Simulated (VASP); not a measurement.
# MgPd (P4mm) in VASP: notebook

MgPd is run at these levels: r2SCAN; tasks: single point.

Everything below comes from runs of VASP 6.6.1. Logs are shortened: lines on timing, memory, paths and dates and some standing lists are left out, and cuts for length are marked.

## (1) The cell of the first run

Symmetry: P4mm, No. 99, tetragonal system. Conventional cell: a = 3.160 Å, b = 3.160 Å, c = 3.160 Å, α = 90.00°, β = 90.00°, γ = 90.00°. Mg (site symmetry 4mm) has 8 Pd at 2.48 to 3.05 Å and 6 Mg at 3.16 Å within 3.3 Å. Pd (site symmetry 4mm) has 8 Mg at 2.48 to 3.05 Å and 6 Pd at 3.16 Å within 3.3 Å.

## (2) Single point, r2SCAN (all Mg atoms moved -0.500 Å, as atom 1 along Cartesian [1 0 0])

File POSCAR:

```
MgPd
1.0
    3.1600000000      0.0000000000      0.0000000000
    0.0000000000      3.1600000000      0.0000000000
    0.0000000000      0.0000000000      3.1600000000
Mg Pd
1 1
Direct
   -0.1582278481      0.0000000000      0.0000000000
    0.5000000000      0.5000000000      0.5000000000
```

File INCAR.step1:

```
SYSTEM = MgPd
PREC = Accurate
ENCUT = 520
ISMEAR = 0
SIGMA = 0.15
LREAL = .FALSE.
LASPH = .TRUE.
NELM = 80
NBANDS = 13
GGA = PE
ALGO = Normal
EDIFF = 1E-4
LWAVE = .TRUE.
LCHARG = .FALSE.
```

File INCAR.step2:

```
SYSTEM = MgPd
PREC = Accurate
ENCUT = 520
EDIFF = 1E-6
ISMEAR = 0
SIGMA = 0.15
LREAL = .FALSE.
LASPH = .TRUE.
NELM = 80
ALGO = Normal
ISIF = 2
LWAVE = .FALSE.
LCHARG = .FALSE.
METAGGA = R2SCAN
LMIXTAU = .TRUE.
NBANDS = 13
ISTART = 1
```

File KPOINTS:

```
Automatic mesh
0
G
  16 16 16
  0 0 0
```

Potentials or basis: VASP PAW PBE potentials, release 64 (Mg, Pd).

Started as:

```console
$ cat potpaw_PBE.64/Mg/POTCAR potpaw_PBE.64/Pd/POTCAR > POTCAR
$ cp INCAR.step1 INCAR
$ mpirun -np 1 vasp_std > vasp.out
$ cp INCAR.step2 INCAR
$ mpirun -np 1 vasp_std > vasp.out
```

OUTCAR:

```text
SYSTEM = MgPd
   PREC = Accurate
   ENCUT = 520
   EDIFF = 1E-6
   ISMEAR = 0
   LREAL = .FALSE.
   LASPH = .TRUE.
   NELM = 80
   ISIF = 2
   METAGGA = R2SCAN
   ISTART = 1

 ion  position               nearest neighbor table
   1  0.842  0.000  0.000-   2 2.48   2 2.48   2 2.48   2 2.48   2 3.05   2 3.05   2 3.05   2 3.05

   2  0.500  0.500  0.500-   1 2.48   1 2.48   1 2.48   1 2.48   1 3.05   1 3.05   1 3.05   1 3.05

  LATTYP: Found a simple cubic cell.
 ALAT       =     3.1600000000

  Lattice vectors:

 A1 = (   3.1600000000,   0.0000000000,   0.0000000000)
 A2 = (   0.0000000000,   3.1600000000,   0.0000000000)
 A3 = (   0.0000000000,   0.0000000000,   3.1600000000)

Analysis of symmetry for initial positions (statically):
=====================================================================
 Subroutine PRICEL returns:
 Original cell was already a primitive cell.

 Routine SETGRP: Setting up the symmetry group for a
 simple cubic supercell.

 Subroutine GETGRP returns: Found  8 space group operations
 (whereof  8 operations were pure point group operations)
 out of a pool of 48 trial point group operations.

The static configuration has the point symmetry C_4v.

Analysis of symmetry for dynamics (positions and initial velocities):
=====================================================================
 Subroutine PRICEL returns:
 Original cell was already a primitive cell.

 Routine SETGRP: Setting up the symmetry group for a
 simple cubic supercell.

 Subroutine GETGRP returns: Found  8 space group operations
 (whereof  8 operations were pure point group operations)
 out of a pool of 48 trial point group operations.

The dynamic configuration has the point symmetry C_4v.

 Subroutine INISYM returns: Found  8 space group operations
 (whereof  8 operations are pure point group operations),
 and found     1 'primitive' translations

----------------------------------------------------------------------------------------

                                     Primitive cell

  volume of cell :      31.5545

  direct lattice vectors                    reciprocal lattice vectors
     3.160000000  0.000000000  0.000000000     0.316455696  0.000000000  0.000000000
     0.000000000  3.160000000  0.000000000     0.000000000  0.316455696  0.000000000
     0.000000000  0.000000000  3.160000000     0.000000000  0.000000000  0.316455696

  length of vectors
     3.160000000  3.160000000  3.160000000     0.316455696  0.316455696  0.316455696

  position of ions in fractional coordinates (direct lattice)
     0.841772152  0.000000000  0.000000000
     0.500000000  0.500000000  0.500000000

  ion indices of the primitive-cell ions
   primitive index   ion index
                 1           1
                 2           2

----------------------------------------------------------------------------------------

 KPOINTS: Automatic mesh

Automatic generation of k-mesh.
 Grid dimensions read from file:
 generate k-points for:   16   16   16

 Generating k-lattice:

  Cartesian coordinates                     Fractional coordinates (reciprocal lattice)
     0.019778481  0.000000000  0.000000000     0.062500000  0.000000000  0.000000000
     0.000000000  0.019778481  0.000000000     0.000000000  0.062500000  0.000000000
     0.000000000  0.000000000  0.019778481     0.000000000  0.000000000  0.062500000

  Length of vectors
     0.019778481  0.019778481  0.019778481

  Shift w.r.t. Gamma in fractional coordinates (k-lattice)
     0.000000000  0.000000000  0.000000000

 Subroutine IBZKPT returns following result:
 ===========================================

 Found    405 irreducible k-points:

 Following reciprocal coordinates:
            Coordinates               Weight
  0.000000  0.000000  0.000000      1.000000
  0.062500  0.000000  0.000000      2.000000
  0.000000  0.062500  0.000000      4.000000
  0.125000  0.000000  0.000000      2.000000
  0.000000  0.125000  0.000000      4.000000
  0.187500  0.000000  0.000000      2.000000
[... 16 lines left out ...]
  0.187500  0.062500  0.000000      8.000000
  0.000000  0.187500  0.062500      8.000000
 [... further k-points ...]
   k-points           NKPTS =    405   k-points in BZ     NKDIM =    405   number of bands    NBANDS=     13
   number of dos      NEDOS =    301   number of ions     NIONS =      2
   total plane-waves  NPLWV =  13824
   dimension x,y,z NGX =    24 NGY =   24 NGZ =   24
   dimension x,y,z NGXF=    48 NGYF=   48 NGZF=   48
   ions per type =               1   1
   NGX,Y,Z   is equivalent  to a cutoff of  12.63, 12.63, 12.63 a.u.
   NGXF,Y,Z  is equivalent  to a cutoff of  25.25, 25.25, 25.25 a.u.
 SYSTEM =  MgPd
   PREC   = accura    normal or accurate (medium, high low for compatibility)
   ISTART =      1    job   : 0-new  1-cont  2-samecut
   ICHARG =      0    charge: 1-file 2-atom 10-const
   ISPIN  =      1    spin polarized calculation?
   LNONCOLLINEAR =      F non collinear calculations
   LSORBIT =      F    spin-orbit coupling
   LASPH  =      T    aspherical Exc in radial PAW
   ENCUT  =  520.0 eV  38.22 Ry    6.18 a.u.   5.88  5.88  5.88*2*pi/ulx,y,z
   NELM   =     80;   NELMIN=  2; NELMDL=  0     # of ELM steps
   EDIFF  = 0.1E-05   stopping-criterion for ELM
   LREAL  =      F    real-space projection
   EDIFFG = 0.1E-04   stopping-criterion for IOM
   NSW    =      0    number of steps for IOM
   IBRION =     -1    ionic relax: 0-MD 1-quasi-New 2-CG
   NFREE  =      0    steps in history (QN), initial steepest desc. (CG)
   ISIF   =      2    stress and relaxation
   ISYM   =      2    0-nonsym 1-usesym 2-fastsym
   POTIM  = 0.5000    time-step for ionic-motion
   TEBEG  =    0.0;   TEEND  =   0.0 temperature during run
   PSTRESS=    0.0 pullay stress
   NELECT =      12.0000    total number of electrons
   NUPDOWN=      -1.0000    fix difference up-down
   EMIN   =  10.00;   EMAX   =-10.00  energy-range for DOS
   EFERMI =   0.00;   METHOD = LEGACY
   ISMEAR =     0;   SIGMA  =   0.15  broadening in eV -4-tet -1-fermi 0-gaus
   EFERMI_NEDOS =   21; number of points for ismear=-14 and -15
   IALGO  =     38    algorithm
   IMIX   =      4    mixing-type and parameters
     AMIX     =   0.40;   BMIX     =  1.00
     AMIX_MAG =   1.60;   BMIX_MAG =  1.00
  volume/ion in A,a.u.               =      15.78       106.47
  Fermi-wavevector in a.u.,A,eV,Ry     =   1.186082  2.241371 19.140557  1.406791
  Thomas-Fermi vector in A             =   2.322263
   LORBIT       =      0    0 simple, 1 ext, 2 COOP (PROOUT), +10 PAW based schemes
   METAGGA = R2SCAN    functional components
   LHFCALC =     F    Hartree Fock is set to
   AEXX    =    0.0000 exact exchange contribution
   IVDW    =     0    specifies the selected vdW correction
   LEPSILON=     F    determine dielectric tensor
   LRPA    =     F    only Hartree local field effects (RPA)
 non-spin polarized calculation
 Gauss-broadening in eV      SIGMA  =   0.15
  energy-cutoff  :      520.00
  volume of cell :       31.55
 maximum number of plane-waves:       876
 NGX is ok and might be reduce to    24
   NGX = 11   NGY = 11   NGZ = 11

 number of electron      12.0000002 magnetization

 Free energy of the ion-electron system (eV)
  ---------------------------------------------------
  ext. energy  EPLUGINS =         0.00000000
  ---------------------------------------------------
  free energy    TOTEN  =       -28.04728837 eV

  energy without entropy =      -28.03925099  energy(sigma->0) =      -28.04326968

 E-fermi :   6.7518     XC(G=0): -11.9920

 val. band max:        6.7505506017   @ k =   0.5000   0.3125   0.1875
 cond. band min:       6.7599515546   @ k =   0.5000   0.2500   0.1875
 fundamental gap:      0.0094009529
 Fermi energy:         6.7518001139

 k-point     1 :       0.0000    0.0000    0.0000
  band No.  band energies     occupation
      1      -1.2311      2.00000
      2       2.2024      2.00000
      3       2.4364      2.00000
      4       4.2346      2.00000
      5       4.4678      2.00000
      6       4.4678      2.00000
      7      13.9733      0.00000
      8      14.3255      0.00000
      9      14.3255      0.00000
     10      17.2767      0.00000
     11      17.7661      0.00000
     12      21.3446      0.00000
     13      25.8656      0.00000

 k-point     2 :       0.0625    0.0000    0.0000
  band No.  band energies     occupation
      1      -1.1653      2.00000
      2       2.2152      2.00000
      3       2.4659      2.00000
      4       4.2381      2.00000
      5       4.4346      2.00000
      6       4.4346      2.00000
      7      13.4228      0.00000
      8      14.4159      0.00000
      9      14.4159      0.00000
     10      17.2367      0.00000
     11      18.2185      0.00000
     12      21.5417      0.00000
     13      25.6930      0.00000

 k-point     3 :       0.0000    0.0625    0.0000
  band No.  band energies     occupation
      1      -1.1617      2.00000
      2       2.2286      2.00000
      3       2.4530      2.00000
      4       4.2005      2.00000
      5       4.4332      2.00000
      6       4.4700      2.00000
      7      13.4484      0.00000
      8      14.3656      0.00000
      9      14.4204      0.00000
     10      17.5706      0.00000
     11      17.8428      0.00000
     12      21.6031      0.00000
     13      25.6249      0.00000
[... 305 lines left out ...]
 k-point    23 :       0.1875    0.0625    0.0000
  band No.  band energies     occupation
      1      -0.5906      2.00000
      2       2.3336      2.00000
      3       2.7008      2.00000
      4       4.1706      2.00000
      5       4.2073      2.00000
      6       4.2337      2.00000
      7      11.0175      0.00000
      8      14.4109      0.00000
      9      15.1879      0.00000
     10      17.3178      0.00000
     11      19.9000      0.00000
     12      23.0770      0.00000
     13      24.2453      0.00000

 k-point    24 :       0.0000    0.1875    0.0625
  band No.  band energies     occupation
      1      -0.5571      2.00000
      2       2.4322      2.00000
      3       2.6069      2.00000
      4       3.9302      2.00000
      5       4.2026      2.00000
      6       4.4538      2.00000
      7      11.0144      0.00000
      8      14.1737      0.00000
      9      15.5063      0.00000
     10      17.5508      0.00000
     11      19.3068      0.00000
     12      23.4571      0.00000
     13      24.2734      0.00000

 [... further k-points ...]

------------------------ aborting loop because EDIFF is reached ----------------------------------------

  FORCE on cell =-STRESS in cart. coord.  units (eV):
  Direction    XX          YY          ZZ          XY          YZ          ZX
  --------------------------------------------------------------------------------------
  -------------------------------------------------------------------------------------
  Total        0.1506479      2.0777526      2.0777526      0.0000000      0.0000000      0.0000000
  in kB        7.6491361    105.4977435    105.4977435      0.0000000      0.0000000      0.0000000
  external PRESSURE =      72.8815411 kB  Pullay stress =       0.0000000 kB

 VOLUME and BASIS-vectors are now :
 -----------------------------------------------------------------------------
  energy-cutoff  :      520.00
  volume of cell :       31.55
      direct lattice vectors                 reciprocal lattice vectors
     3.160000000  0.000000000  0.000000000     0.316455696  0.000000000  0.000000000
     0.000000000  3.160000000  0.000000000     0.000000000  0.316455696  0.000000000
     0.000000000  0.000000000  3.160000000     0.000000000  0.000000000  0.316455696

 POSITION                                       TOTAL-FORCE (eV/Angst)
 -----------------------------------------------------------------------------------
      2.66000      0.00000      0.00000         2.018904      0.000000     -0.000000
      1.58000      1.58000      1.58000        -2.018904     -0.000000      0.000000
 -----------------------------------------------------------------------------------
    total drift:                                0.001841     -0.000000     -0.000000

  FREE ENERGIE OF THE ION-ELECTRON SYSTEM (eV)
  ---------------------------------------------------
  free  energy   TOTEN  =       -28.0472883728 eV

  energy  without entropy=      -28.0392509853  energy(sigma->0) =      -28.04326968
```

Run time: 5.7 min. Hardware: 1 thread of Intel Xeon Platinum 8259CL at 2.50GHz (Skylake/Cascade Lake), shared host; peak memory 0.31 GiB.

Results:

```
Free energy            : -28.0473 eV
Pressure               : 7.3 GPa
Largest force          : 2.019 eV/Å
Band gap on the k mesh : zero (bands 6 and 7 overlap by 3.80 eV)
```

Forces on the atoms (eV/Å):
```
Mg   2.019  0.000  0.000
Pd  -2.019  0.000  0.000
```

Stress tensor (GPa, compression positive):
```
 0.76  0.00  0.00
 0.00 10.55  0.00
 0.00  0.00 10.55
```

Caveat: the cell differs from its parent crystal (all Mg atoms moved -0.500 Å, as atom 1 along Cartesian [1 0 0]); the stress differs along the axes, from 1 to 11 GPa; the PAW data sets were made with another functional, which shifts forces and pressure a little.

## (3) Single point, r2SCAN (all Mg atoms moved +0.375 Å, as atom 1 along Cartesian [1 0 0])

Changes to POSCAR since step 2:

```diff
@@ -8,3 +8,3 @@
 Direct
-   -0.1582278481      0.0000000000      0.0000000000
+    0.1186708861      0.0000000000      0.0000000000
     0.5000000000      0.5000000000      0.5000000000
```

File INCAR.step1:

```
ALGO = Normal
EDIFF = 1E-4
ENCUT = 520
GGA = PE
ISMEAR = 0
LASPH = T
LCHARG = F
LREAL = F
LWAVE = T
NBANDS = 13
NELM = 80
PREC = Accurate
SIGMA = 0.15
```

File INCAR.step2:

```
ALGO = Normal
EDIFF = 1E-6
ENCUT = 520
ISIF = 2
ISMEAR = 0
ISTART = 1
LASPH = T
LCHARG = T
LELF = T
LMIXTAU = T
LREAL = F
LVHAR = T
LWAVE = F
METAGGA = R2SCAN
NBANDS = 13
NELM = 80
PREC = Accurate
SIGMA = 0.15
```

File KPOINTS:

```
k-points
0
Gamma
  16 16 16
```

Potentials or basis: VASP PAW PBE potentials, release 64 (Mg, Pd).

Started as:

```console
$ cat potpaw_PBE.64/Mg/POTCAR potpaw_PBE.64/Pd/POTCAR > POTCAR
$ cp INCAR.step1 INCAR
$ mpirun -np 1 vasp_std > vasp.out
$ cp INCAR.step2 INCAR
$ mpirun -np 1 vasp_std > vasp.out
```

Wall time 5.2 min (1 thread of Intel Xeon Platinum 8259CL at 2.50GHz (Skylake/Cascade Lake), shared host); peak memory 0.31 GiB.

Results (log left out):

```
Free energy            : -28.2713 eV
Pressure               : 3.9 GPa
Largest force          : 1.556 eV/Å
Band gap on the k mesh : zero (bands 6 and 7 overlap by 3.84 eV)
```

Forces in eV/Å, atoms in the order of the input:
```
Mg  -1.556  0.000  0.000
Pd   1.556  0.000  0.000
```

Stress tensor (GPa, compression positive):
```
0.31 0.00 0.00
0.00 5.64 0.00
0.00 0.00 5.64
```

Levels at points of the mesh, in eV from the Fermi level:
| k point | band 4 | band 5 | band 6 | band 7 | band 8 | band 9 |
| --- | --- | --- | --- | --- | --- | --- |
| (0.00, 0.00, 0.00) | -2.39 | -2.26 | -2.26 | 7.32 | 7.55 | 7.55 |
| (0.50, 0.00, 0.00) | -3.04 | -3.04 | -2.29 | -0.27 | 9.16 | 10.91 |
| (0.00, 0.50, 0.00) | -3.19 | -3.01 | -2.18 | -0.41 | 9.17 | 11.09 |
| (0.50, 0.50, 0.00) | -2.93 | -1.51 | -0.28 | -0.17 | 2.82 | 5.42 |
| (0.00, 0.50, 0.50) | -2.95 | -1.54 | -0.26 | -0.26 | 2.69 | 5.40 |
| (0.50, 0.50, 0.50) | -1.49 | -1.45 | 3.43 | 3.43 | 3.72 | 6.01 |

Caveat: the cell differs from its parent crystal (all Mg atoms moved +0.375 Å, as atom 1 along Cartesian [1 0 0]); the stress differs along the axes, from 0 to 6 GPa; the PAW data sets were made with another functional, which shifts forces and pressure a little.

(Continued in part 2 of 2.)
